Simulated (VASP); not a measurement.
# LiMg (P4/mmm) in VASP: further runs, part 2 of 3

VASP 6.6.1.

## (3) Single point, PBEsol (strain -0.050 along x and y, +0.000 along z, atoms carried along)

Contents of INCAR:

```
PREC = Accurate ; ENCUT = 520
EDIFF = 1E-7 ; ISMEAR = 0
SIGMA = 0.15 ; LREAL = False
LASPH = True ; NELM = 80
ALGO = Fast ; ISIF = 2
LWAVE = False ; LCHARG = False
GGA = PS ; NBANDS = 10
```

Contents of KPOINTS:

```
regular mesh
0
Gamma
  14 14 14
```

Contents of POSCAR:

```
LiMg
1.0
    3.2092757500      0.0000000000      0.0000000000
    0.0000000000      3.2092757500      0.0000000000
    0.0000000000      0.0000000000      3.5526100000
Li Mg
1 1
Direct
    0.0000000000      0.0000000000      0.0000000000
    0.5000000000      0.5000000000      0.5000000000
```

Potentials or basis: VASP PAW PBE potentials, release 64 (Li_sv, Mg).

Command:

```bash
> cat potpaw_PBE.64/Li_sv/POTCAR potpaw_PBE.64/Mg/POTCAR > POTCAR
> mpirun -np 1 vasp_std > vasp.out
```

OUTCAR:

```text
PREC = Accurate
   ENCUT = 520
   EDIFF = 1E-7
   ISMEAR = 0
   LREAL = False
   LASPH = True
   NELM = 80
   ISIF = 2
   GGA = PS

 ion  position               nearest neighbor table
   1  0.000  0.000  0.000-   2 2.88   2 2.88   2 2.88   2 2.88   2 2.88   2 2.88   2 2.88   2 2.88

   2  0.500  0.500  0.500-   1 2.88   1 2.88   1 2.88   1 2.88   1 2.88   1 2.88   1 2.88   1 2.88

  LATTYP: Found a simple tetragonal cell.
 ALAT       =     3.2092757500
 C/A-ratio  =     1.1069818479

  Lattice vectors:

 A1 = (   3.2092757500,   0.0000000000,   0.0000000000)
 A2 = (   0.0000000000,   3.2092757500,   0.0000000000)
 A3 = (   0.0000000000,   0.0000000000,   3.5526100000)

Analysis of symmetry for initial positions (statically):
=====================================================================
 Subroutine PRICEL returns:
 Original cell was already a primitive cell.

 Routine SETGRP: Setting up the symmetry group for a
 simple tetragonal supercell.

 Subroutine GETGRP returns: Found 16 space group operations
 (whereof 16 operations were pure point group operations)
 out of a pool of 16 trial point group operations.

The static configuration has the point symmetry D_4h.

Analysis of symmetry for dynamics (positions and initial velocities):
=====================================================================
 Subroutine PRICEL returns:
 Original cell was already a primitive cell.

 Routine SETGRP: Setting up the symmetry group for a
 simple tetragonal supercell.

 Subroutine GETGRP returns: Found 16 space group operations
 (whereof 16 operations were pure point group operations)
 out of a pool of 16 trial point group operations.

The dynamic configuration has the point symmetry D_4h.

 Subroutine INISYM returns: Found 16 space group operations
 (whereof 16 operations are pure point group operations),
 and found     1 'primitive' translations

----------------------------------------------------------------------------------------

                                     Primitive cell

  volume of cell :      36.5899

  direct lattice vectors                    reciprocal lattice vectors
     3.209275750  0.000000000  0.000000000     0.311596783  0.000000000  0.000000000
     0.000000000  3.209275750  0.000000000     0.000000000  0.311596783  0.000000000
     0.000000000  0.000000000  3.552610000     0.000000000  0.000000000  0.281483191

  length of vectors
     3.209275750  3.209275750  3.552610000     0.311596783  0.311596783  0.281483191

  position of ions in fractional coordinates (direct lattice)
     0.000000000  0.000000000  0.000000000
     0.500000000  0.500000000  0.500000000

  ion indices of the primitive-cell ions
   primitive index   ion index
                 1           1
                 2           2

----------------------------------------------------------------------------------------

 KPOINTS: regular mesh

Automatic generation of k-mesh.
 Grid dimensions read from file:
[... 24 lines left out ...]
  0.142857  0.000000  0.000000      4.000000
  0.214286  0.000000  0.000000      4.000000
  0.285714  0.000000  0.000000      4.000000
  0.357143  0.000000  0.000000      4.000000
[... 16 lines left out ...]
  0.285714  0.214286  0.000000      8.000000
  0.357143  0.214286  0.000000      8.000000
 [... further k-points ...]
   k-points           NKPTS =    288   k-points in BZ     NKDIM =    288   number of bands    NBANDS=     10
   number of dos      NEDOS =    301   number of ions     NIONS =      2
   total plane-waves  NPLWV =  16128
   dimension x,y,z NGX =    24 NGY =   24 NGZ =   28
   dimension x,y,z NGXF=    48 NGYF=   48 NGZF=   56
   ions per type =               1   1
   NGX,Y,Z   is equivalent  to a cutoff of  12.43, 12.43, 13.10 a.u.
   NGXF,Y,Z  is equivalent  to a cutoff of  24.86, 24.86, 26.21 a.u.
 SYSTEM =  unknown system
   PREC   = accura    normal or accurate (medium, high low for compatibility)
   ISTART =      0    job   : 0-new  1-cont  2-samecut
   ICHARG =      2    charge: 1-file 2-atom 10-const
   ISPIN  =      1    spin polarized calculation?
   LNONCOLLINEAR =      F non collinear calculations
   LSORBIT =      F    spin-orbit coupling
   LASPH  =      T    aspherical Exc in radial PAW
   ENCUT  =  520.0 eV  38.22 Ry    6.18 a.u.   5.97  5.97  6.61*2*pi/ulx,y,z
   NELM   =     80;   NELMIN=  2; NELMDL= -5     # of ELM steps
   EDIFF  = 0.1E-06   stopping-criterion for ELM
   LREAL  =      F    real-space projection
   EDIFFG = 0.1E-05   stopping-criterion for IOM
   NSW    =      0    number of steps for IOM
   IBRION =     -1    ionic relax: 0-MD 1-quasi-New 2-CG
   NFREE  =      0    steps in history (QN), initial steepest desc. (CG)
   ISIF   =      2    stress and relaxation
   ISYM   =      2    0-nonsym 1-usesym 2-fastsym
   POTIM  = 0.5000    time-step for ionic-motion
   TEBEG  =    0.0;   TEEND  =   0.0 temperature during run
   PSTRESS=    0.0 pullay stress
   NELECT =       5.0000    total number of electrons
   NUPDOWN=      -1.0000    fix difference up-down
   EMIN   =  10.00;   EMAX   =-10.00  energy-range for DOS
   EFERMI =   0.00;   METHOD = LEGACY
   ISMEAR =     0;   SIGMA  =   0.15  broadening in eV -4-tet -1-fermi 0-gaus
   EFERMI_NEDOS =   21; number of points for ismear=-14 and -15
   IALGO  =     68    algorithm
   IMIX   =      4    mixing-type and parameters
     AMIX     =   0.40;   BMIX     =  1.00
     AMIX_MAG =   1.60;   BMIX_MAG =  1.00
  volume/ion in A,a.u.               =      18.29       123.46
  Fermi-wavevector in a.u.,A,eV,Ry     =   0.843227  1.593467  9.674165  0.711031
  Thomas-Fermi vector in A             =   1.958060
   LORBIT       =      0    0 simple, 1 ext, 2 COOP (PROOUT), +10 PAW based schemes
   GGA     = PS    functional components
   LHFCALC =     F    Hartree Fock is set to
   AEXX    =    0.0000 exact exchange contribution
   IVDW    =     0    specifies the selected vdW correction
   LEPSILON=     F    determine dielectric tensor
   LRPA    =     F    only Hartree local field effects (RPA)
 non-spin polarized calculation
 RMM-DIIS sequential band-by-band and
 Gauss-broadening in eV      SIGMA  =   0.15
  energy-cutoff  :      520.00
  volume of cell :       36.59
 maximum number of plane-waves:      1008
 NGX is ok and might be reduce to    24
   NGX = 11   NGY = 11   NGZ = 13

 number of electron       4.9999998 magnetization

 Free energy of the ion-electron system (eV)
  ---------------------------------------------------
  ext. energy  EPLUGINS =         0.00000000
  ---------------------------------------------------
  free energy    TOTEN  =        -3.77784387 eV

  energy without entropy =       -3.76805420  energy(sigma->0) =       -3.77294904

 E-fermi :   2.1799     XC(G=0):  -8.3573

 val. band max:        2.1732915008   @ k =   0.3571   0.0714   0.2857
 cond. band min:       2.1827714977   @ k =   0.5000   0.2857   0.4286
 fundamental gap:      0.0094799969
 Fermi energy:         2.1799478446

 k-point     1 :       0.0000    0.0000    0.0000
  band No.  band energies     occupation
      1     -43.1368      2.00000
      2      -3.6373      2.00000
      3       6.0007      0.00000
      4       7.5525      0.00000
      5       8.5196      0.00000
      6       8.5196      0.00000
      7       8.9559      0.00000
      8      15.2718      0.00000
      9      18.8692      0.00000
     10      18.9013      0.00000
[... 287 lines left out ...]
 k-point    24 :       0.3571    0.2143    0.0000
  band No.  band energies     occupation
      1     -43.1319      2.00000
      2      -1.4519      2.00000
      3       2.2265      0.66054
      4       6.1890      0.00000
      5       8.2513      0.00000
      6       9.8759      0.00000
      7      11.2370      0.00000
      8      12.2737      0.00000
      9      14.2229      0.00000
     10      16.0413      0.00000

 [... further k-points ...]

------------------------ aborting loop because EDIFF is reached ----------------------------------------

  FORCE on cell =-STRESS in cart. coord.  units (eV):
  Direction    XX          YY          ZZ          XY          YZ          ZX
  --------------------------------------------------------------------------------------
  -------------------------------------------------------------------------------------
  Total        0.7193664      0.7193664      0.3895503      0.0000000     -0.0000000      0.0000000
  in kB       31.4991707     31.4991707     17.0573886      0.0000000     -0.0000000      0.0000000
  external PRESSURE =      26.6852433 kB  Pullay stress =       0.0000000 kB

 VOLUME and BASIS-vectors are now :
 -----------------------------------------------------------------------------
  energy-cutoff  :      520.00
  volume of cell :       36.59
      direct lattice vectors                 reciprocal lattice vectors
     3.209275750  0.000000000  0.000000000     0.311596783  0.000000000  0.000000000
     0.000000000  3.209275750  0.000000000     0.000000000  0.311596783  0.000000000
     0.000000000  0.000000000  3.552610000     0.000000000  0.000000000  0.281483191

 POSITION                                       TOTAL-FORCE (eV/Angst)
 -----------------------------------------------------------------------------------
      0.00000      0.00000      0.00000         0.000000      0.000000      0.000000
      1.60464      1.60464      1.77631         0.000000      0.000000      0.000000
 -----------------------------------------------------------------------------------
    total drift:                                0.000000      0.000000      0.000000

  FREE ENERGIE OF THE ION-ELECTRON SYSTEM (eV)
  ---------------------------------------------------
  free  energy   TOTEN  =        -3.7778438724 eV

  energy  without entropy=       -3.7680542046  energy(sigma->0) =       -3.77294904
```

Wall time 72 s (1 thread of Intel Xeon Platinum 8259CL at 2.50GHz (Skylake/Cascade Lake), shared host); peak memory 0.23 GiB.

What came out:

* Free energy: -3.7778 eV
* Band gap on the k mesh: none (metal or under the smearing width)

Levels at points of the mesh, in eV from the Fermi level:
| k point | band 1 | band 2 | band 3 | band 4 | band 5 | band 6 | band 7 |
| --- | --- | --- | --- | --- | --- | --- | --- |
| (0.00, 0.00, 0.00) | -45.32 | -5.82 | 3.82 | 5.37 | 6.34 | 6.34 | 6.78 |
| (0.50, 0.00, 0.00) | -45.31 | -3.20 | -1.92 | 6.54 | 7.87 | 8.23 | 8.87 |
| (0.50, 0.50, 0.00) | -45.31 | -0.25 | -0.25 | 1.18 | 2.57 | 9.59 | 10.73 |
| (0.00, 0.00, 0.50) | -45.32 | -3.94 | -2.30 | 8.40 | 8.40 | 8.77 | 9.77 |
| (0.50, 0.00, 0.50) | -45.31 | -0.86 | -0.69 | 0.25 | 2.23 | 11.17 | 12.48 |
| (0.50, 0.50, 0.50) | -45.31 | 2.37 | 2.37 | 2.41 | 2.71 | 2.71 | 3.18 |

Caveat: the cutoff is under 1.25 times the usual one of these potentials, so pressure, stress and relaxed cells hold a basis-set (Pulay) error; the PAW data sets were made with another functional, which shifts forces and pressure a little.

## (4) Single point, PBEsol (strain -0.025 along x and y, -0.050 along z, atoms carried along)

Contents of INCAR:

```
ALGO = Normal ; EDIFF = 1E-6
ENCUT = 520 ; GGA = PS
ISIF = 2 ; ISMEAR = 0
LASPH = T ; LCHARG = F
LREAL = F ; LWAVE = F
NBANDS = 10 ; NELM = 60
PREC = Accurate ; SIGMA = 0.15
```

Contents of KPOINTS:

```
k-points
0
Gamma
  14 14 14
```

Contents of POSCAR:

```
LiMg
1.0
    3.2937303750      0.0000000000      0.0000000000
    0.0000000000      3.2937303750      0.0000000000
    0.0000000000      0.0000000000      3.3749795000
Li Mg
1 1
Direct
    0.0000000000      0.0000000000      0.0000000000
    0.5000000000      0.5000000000      0.5000000000
```

Potentials or basis: VASP PAW PBE potentials, release 64 (Li_sv, Mg).

Command:

```bash
> cat potpaw_PBE.64/Li_sv/POTCAR potpaw_PBE.64/Mg/POTCAR > POTCAR
> mpirun -np 1 vasp_std > vasp.out
```

OUTCAR:

```text
EDIFF = 1E-6
   ENCUT = 520
   GGA = PS
   ISIF = 2
   ISMEAR = 0
   LASPH = T
   LREAL = F
   NELM = 60
   PREC = Accurate

 ion  position               nearest neighbor table
   1  0.000  0.000  0.000-   2 2.88   2 2.88   2 2.88   2 2.88   2 2.88   2 2.88   2 2.88   2 2.88

   2  0.500  0.500  0.500-   1 2.88   1 2.88   1 2.88   1 2.88   1 2.88   1 2.88   1 2.88   1 2.88

  LATTYP: Found a simple tetragonal cell.
 ALAT       =     3.2937303750
 C/A-ratio  =     1.0246678130

  Lattice vectors:

 A1 = (   3.2937303750,   0.0000000000,   0.0000000000)
 A2 = (   0.0000000000,   3.2937303750,   0.0000000000)
 A3 = (   0.0000000000,   0.0000000000,   3.3749795000)

Analysis of symmetry for initial positions (statically):
=====================================================================
 Subroutine PRICEL returns:
 Original cell was already a primitive cell.

 Routine SETGRP: Setting up the symmetry group for a
 simple tetragonal supercell.

 Subroutine GETGRP returns: Found 16 space group operations
 (whereof 16 operations were pure point group operations)
 out of a pool of 16 trial point group operations.

The static configuration has the point symmetry D_4h.

Analysis of symmetry for dynamics (positions and initial velocities):
=====================================================================
 Subroutine PRICEL returns:
 Original cell was already a primitive cell.

 Routine SETGRP: Setting up the symmetry group for a
 simple tetragonal supercell.

 Subroutine GETGRP returns: Found 16 space group operations
 (whereof 16 operations were pure point group operations)
 out of a pool of 16 trial point group operations.

The dynamic configuration has the point symmetry D_4h.

 Subroutine INISYM returns: Found 16 space group operations
 (whereof 16 operations are pure point group operations),
 and found     1 'primitive' translations
[... 118 lines left out ...]
  Thomas-Fermi vector in A             =   1.957846
   LORBIT       =      0    0 simple, 1 ext, 2 COOP (PROOUT), +10 PAW based schemes
   GGA     = PS    functional components
   LHFCALC =     F    Hartree Fock is set to
   AEXX    =    0.0000 exact exchange contribution
   IVDW    =     0    specifies the selected vdW correction
   LEPSILON=     F    determine dielectric tensor
   LRPA    =     F    only Hartree local field effects (RPA)
 non-spin polarized calculation
 Gauss-broadening in eV      SIGMA  =   0.15
  energy-cutoff  :      520.00
  volume of cell :       36.61
 maximum number of plane-waves:      1008
   NGX = 13   NGY = 13   NGZ = 13

 number of electron       5.0000002 magnetization

 Free energy of the ion-electron system (eV)
  ---------------------------------------------------
  ext. energy  EPLUGINS =         0.00000000
  ---------------------------------------------------
  free energy    TOTEN  =        -3.79205104 eV

  energy without entropy =       -3.78193671  energy(sigma->0) =       -3.78699388

 E-fermi :   2.1573     XC(G=0):  -8.3561

 val. band max:        2.1560629490   @ k =   0.4286   0.4286   0.3571
 cond. band min:       2.1585535887   @ k =   0.3571   0.0714   0.2857
 fundamental gap:      0.0024906397
 Fermi energy:         2.1572713211

 k-point     1 :       0.0000    0.0000    0.0000
  band No.  band energies     occupation
      1     -43.1346      2.00000
      2      -3.6308      2.00000
      3       7.2024      0.00000
      4       7.8217      0.00000
      5       7.8217      0.00000
      6       8.1411      0.00000
      7       8.4518      0.00000
      8      15.0569      0.00000
      9      19.1916      0.00000
     10      19.3242      0.00000
[... 287 lines left out ...]
 k-point    24 :       0.3571    0.2143    0.0000
  band No.  band energies     occupation
      1     -43.1309      2.00000
      2      -1.5781      2.00000
      3       1.9563      1.94193
      4       5.7848      0.00000
      5       9.2152      0.00000
      6       9.3059      0.00000
      7      12.0010      0.00000
      8      13.1484      0.00000
      9      15.0726      0.00000
     10      16.7055      0.00000

 [... further k-points ...]

------------------------ aborting loop because EDIFF is reached ----------------------------------------

  FORCE on cell =-STRESS in cart. coord.  units (eV):
  Direction    XX          YY          ZZ          XY          YZ          ZX
  --------------------------------------------------------------------------------------
  -------------------------------------------------------------------------------------
  Total        0.6136998      0.6136998      0.4845661      0.0000000     -0.0000000      0.0000000
  in kB       26.8546420     26.8546420     21.2039291      0.0000000     -0.0000000      0.0000000
  external PRESSURE =      24.9710710 kB  Pullay stress =       0.0000000 kB

 VOLUME and BASIS-vectors are now :
 -----------------------------------------------------------------------------
  energy-cutoff  :      520.00
  volume of cell :       36.61
      direct lattice vectors                 reciprocal lattice vectors
     3.293730375  0.000000000  0.000000000     0.303607122  0.000000000  0.000000000
     0.000000000  3.293730375  0.000000000     0.000000000  0.303607122  0.000000000
     0.000000000  0.000000000  3.374979500     0.000000000  0.000000000  0.296298096

 POSITION                                       TOTAL-FORCE (eV/Angst)
 -----------------------------------------------------------------------------------
      0.00000      0.00000      0.00000         0.000000      0.000000      0.000000
      1.64687      1.64687      1.68749         0.000000      0.000000      0.000000
 -----------------------------------------------------------------------------------
    total drift:                               -0.000000      0.000000      0.000000

  FREE ENERGIE OF THE ION-ELECTRON SYSTEM (eV)
  ---------------------------------------------------
  free  energy   TOTEN  =        -3.7920510392 eV

  energy  without entropy=       -3.7819367139  energy(sigma->0) =       -3.78699388
```

stdout:

```text
POSCAR found type information on POSCAR LiMg
 POSCAR found :  2 types and       2 ions
 scaLAPACK will be used
 -----------------------------------------------------------------------------
|                                                                             |
|                                                                             |
|     You enforced a specific xc type in the INCAR file but a different       |
|     I HOPE YOU KNOW WHAT YOU ARE DOING!                                     |
|                                                                             |
 -----------------------------------------------------------------------------

 LDA part: xc-table for (Slater+PW92), standard interpolation
 POSCAR, INCAR and KPOINTS ok, starting setup
 FFT: planning ... GRIDC
 FFT: planning ... GRID_SOFT
 FFT: planning ... GRID
 WAVECAR not read
 entering main loop
```

It took 35 s on 1 thread of Intel Xeon Platinum 8259CL at 2.50GHz (Skylake/Cascade Lake), shared host; peak memory 0.23 GiB.

Results:

| Item | Value |
| --- | --- |
| Free energy | -3.7921 eV |
| Band gap on the k mesh | none (metal or under the smearing width) |

Caveat: the cutoff is under 1.25 times the usual one of these potentials, so pressure, stress and relaxed cells hold a basis-set (Pulay) error; the PAW data sets were made with another functional, which shifts forces and pressure a little.

(Continued in part 3 of 3.)
